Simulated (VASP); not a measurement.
# PbF₂: convergence, relaxation of the cell

PbF₂, P1 (no. 1), 3 atoms in the cell. PBE, relaxation of the cell; PAW potentials Pb_d, F (PBE set). VASP 6.6.1.

Wanted: cell lengths a, b, c within 0.2 %; volume within 0.4 %.

The series start from Relaxations run in a row: 2; Cutoff ENCUT (eV): 550; Force threshold EDIFFG (eV/Å): -0.01; Relaxation method: conjugate gradient, POTIM 0.5; Precision mode: Accurate. Each series keeps the choices made before it, and each single choice may use up half of a tolerance. Times cover all steps of a run.

## Relaxations run in a row

| Relaxations run in a row | Cell lengths a, b, c, largest deviation against the largest value | Volume (Å³/atom) | Time (s) |
|---|---|---|---|
| 1 | 0.032 % | 17.95 | 116 |
| 2 | 0 % | 17.97 | 118 |
| 3 (reference) | 0 % | 17.97 | 145 |

Chosen: 1, the loosest value from which every tighter one stays within half of the tolerance.

## Cutoff ENCUT (eV)

| Cutoff ENCUT (eV) | Cell lengths a, b, c, largest deviation against the largest value | Volume (Å³/atom) | Time (s) |
|---|---|---|---|
| 350 | 4 % | 16.06 | 84 |
| 400 | 1.9 % | 17.1 | 72 |
| 450 | 0.61 % | 17.71 | 87 |
| 500 | 0.17 % | 17.93 | 86 |
| 550 | 0.097 % | 17.95 | 116 |
| 600 | 0.17 % | 17.92 | 136 |
| 700 | 0.15 % | 17.93 | 165 |
| 800 (reference) | 0 % | 18.01 | 149 |

Chosen: 800; the next looser run is off by more than half of the tolerance, so convergence isn't shown beyond this value.

## Force threshold EDIFFG (eV/Å)

| Force threshold EDIFFG (eV/Å) | Cell lengths a, b, c, largest deviation against the largest value | Volume (Å³/atom) | Time (s) |
|---|---|---|---|
| -0.05 | 0.24 % | 17.98 | 112 |
| -0.02 | 0.093 % | 18.01 | 168 |
| -0.01 | 0.093 % | 18.01 | 149 |
| -0.005 | 0.013 % | 17.99 | 227 |
| -0.002 (reference) | 0 % | 17.99 | 240 |

Chosen: -0.02.

## Relaxation method

| Relaxation method | Cell lengths a, b, c, largest deviation against the largest value | Volume (Å³/atom) | Time (s) |
|---|---|---|---|
| conjugate gradient, POTIM 0.5 | 0 % | 18.01 | 168 |
| conjugate gradient, POTIM 0.2 | 0.025 % | 18.01 | 220 |
| conjugate gradient, POTIM 1.0 | 0.025 % | 18 | 187 |
| quasi-Newton, POTIM 0.5 | 0.066 % | 17.99 | 144 |
| quasi-Newton, POTIM 0.5, at least 5 electronic steps | 0.066 % | 17.99 | 140 |
| velocity quench, POTIM 0.1 | 0.056 % | 18 | 169 |

Chosen: quasi-Newton, POTIM 0.5, at least 5 electronic steps; it saves 28.7 s of 168, less than 30 %.

## Precision mode

| Precision mode | Cell lengths a, b, c, largest deviation against the largest value | Volume (Å³/atom) | Time (s) |
|---|---|---|---|
| Accurate | 0 % | 17.99 | 140 |
| Normal | 0.037 % | 17.99 | 105 |
| High | 0.012 % | 17.99 | 153 |

Chosen: Normal; it saves 34.8 s of 140, less than 30 %.

## All choices together

| Input | Cell lengths a, b, c, largest deviation against the largest value | Volume (Å³/atom) | Time (s) |
|---|---|---|---|
| EDIFF and PREC left to the program (naive) | no result | no result | 152 |
| chosen settings | 0.058 % | 17.99 | 105 |
| reference settings throughout | 0 % | 17.98 | 340 |

The chosen settings stay within the tolerance of the reference run, but the reference itself isn't shown to be converged in: Cutoff ENCUT (eV).

Values of the reference run: Cell lengths a, b, c: 4.243, 4.24, 4.241 Å.

## The input

INCAR.step1:
```
PREC = Normal ; ENCUT = 800
EDIFF = 1E-7 ; ISMEAR = 0
SIGMA = 0.05 ; LREAL = False
LASPH = True ; NELM = 100
ALGO = Normal ; LWAVE = False
LCHARG = False ; IBRION = 1
NSW = 60 ; ISIF = 3
EDIFFG = -0.02 ; POTIM = 0.5
KPAR = 8 ; NELMIN = 5
```

INCAR.step2, as INCAR.step1 but for:
```
- IBRION = 1
- NSW = 60
- ISIF = 3
- EDIFFG = -0.02
- POTIM = 0.5
- NELMIN = 5
+ NSW = 0
+ ISIF = 2
```

KPOINTS:
```
k-points
0
Gamma
  6 6 6
```

POSCAR.step1:
```
PbF2
1.0
   -0.0124750000      3.0732440000      3.0536350000
    3.0305730000      0.0098990000      3.0312610000
    3.0255860000      3.0458850000      0.0148850000
Pb F
1 2
Direct
   -0.0049180000      0.0043330000      0.0055290000
    0.7558850000      0.7448860000      0.7457050000
    0.2490340000      0.2507810000      0.2487660000
```

POSCAR.step2:
```
PbF2
1.0
    0.0001973844      2.9983009815      2.9985602884
    3.0000964519     -0.0010895534      2.9998978710
    2.9991965435      2.9986942218     -0.0002084742
Pb F
1 2
Direct
    0.9983241801      0.0014539530      0.0018226126
    0.7509219535      0.7490860662      0.7491358648
    0.2507548664      0.2494599808      0.2490415227
```

Commands (each step's output is kept before the next begins):
```
cat potpaw_PBE.64/Pb_d/POTCAR potpaw_PBE.64/F/POTCAR > POTCAR
cp INCAR.step1 INCAR
cp POSCAR.step1 POSCAR
mpirun -np 8 vasp_std > vasp.out
cp CONTCAR POSCAR
cp INCAR.step2 INCAR
cp POSCAR.step2 POSCAR
mpirun -np 8 vasp_std > vasp.out
```

Limits: the start was distorted on purpose (volume up by 6 %, random strain, atoms moved at random), so the space group given is the start's and not the crystal's.

The chosen input took VASP 6.6.1 105 s on 8 cores (Intel Xeon 6975P-C (Granite Rapids)), a shared host.

## An input that fails: cell relaxed at a low cutoff

It runs to its end, but against the unchanged starting input it is off by 5.6 % in the cell lengths a, b, c, 16 % in the volume.

Changes against the starting input:
```
(all steps)
- PREC = Accurate
- ENCUT = 550
+ PREC = Low
+ ENCUT = 350
(POSCAR.step3)
-    0.0000721904      2.9976766100      3.0004023512
-    2.9989087841      0.0014686453      2.9990787993
-    2.9991864624      2.9965646795      0.0011583432
+   -0.0014137255      2.8457634589      2.8388603167
+    2.8291415641      0.0074648676      2.8299633828
+    2.8266577405      2.8343526118      0.0099507805
-    0.9995376057      0.0004007585      0.0005020437
-    0.7501947670      0.7498838019      0.7496713294
-    0.2502686273      0.2497154396      0.2498266269
+    0.0000391209      0.9999600261      0.9999468536
+    0.7485279131      0.7508273909      0.7515141550
+    0.2514339660      0.2492125831      0.2485389915
```
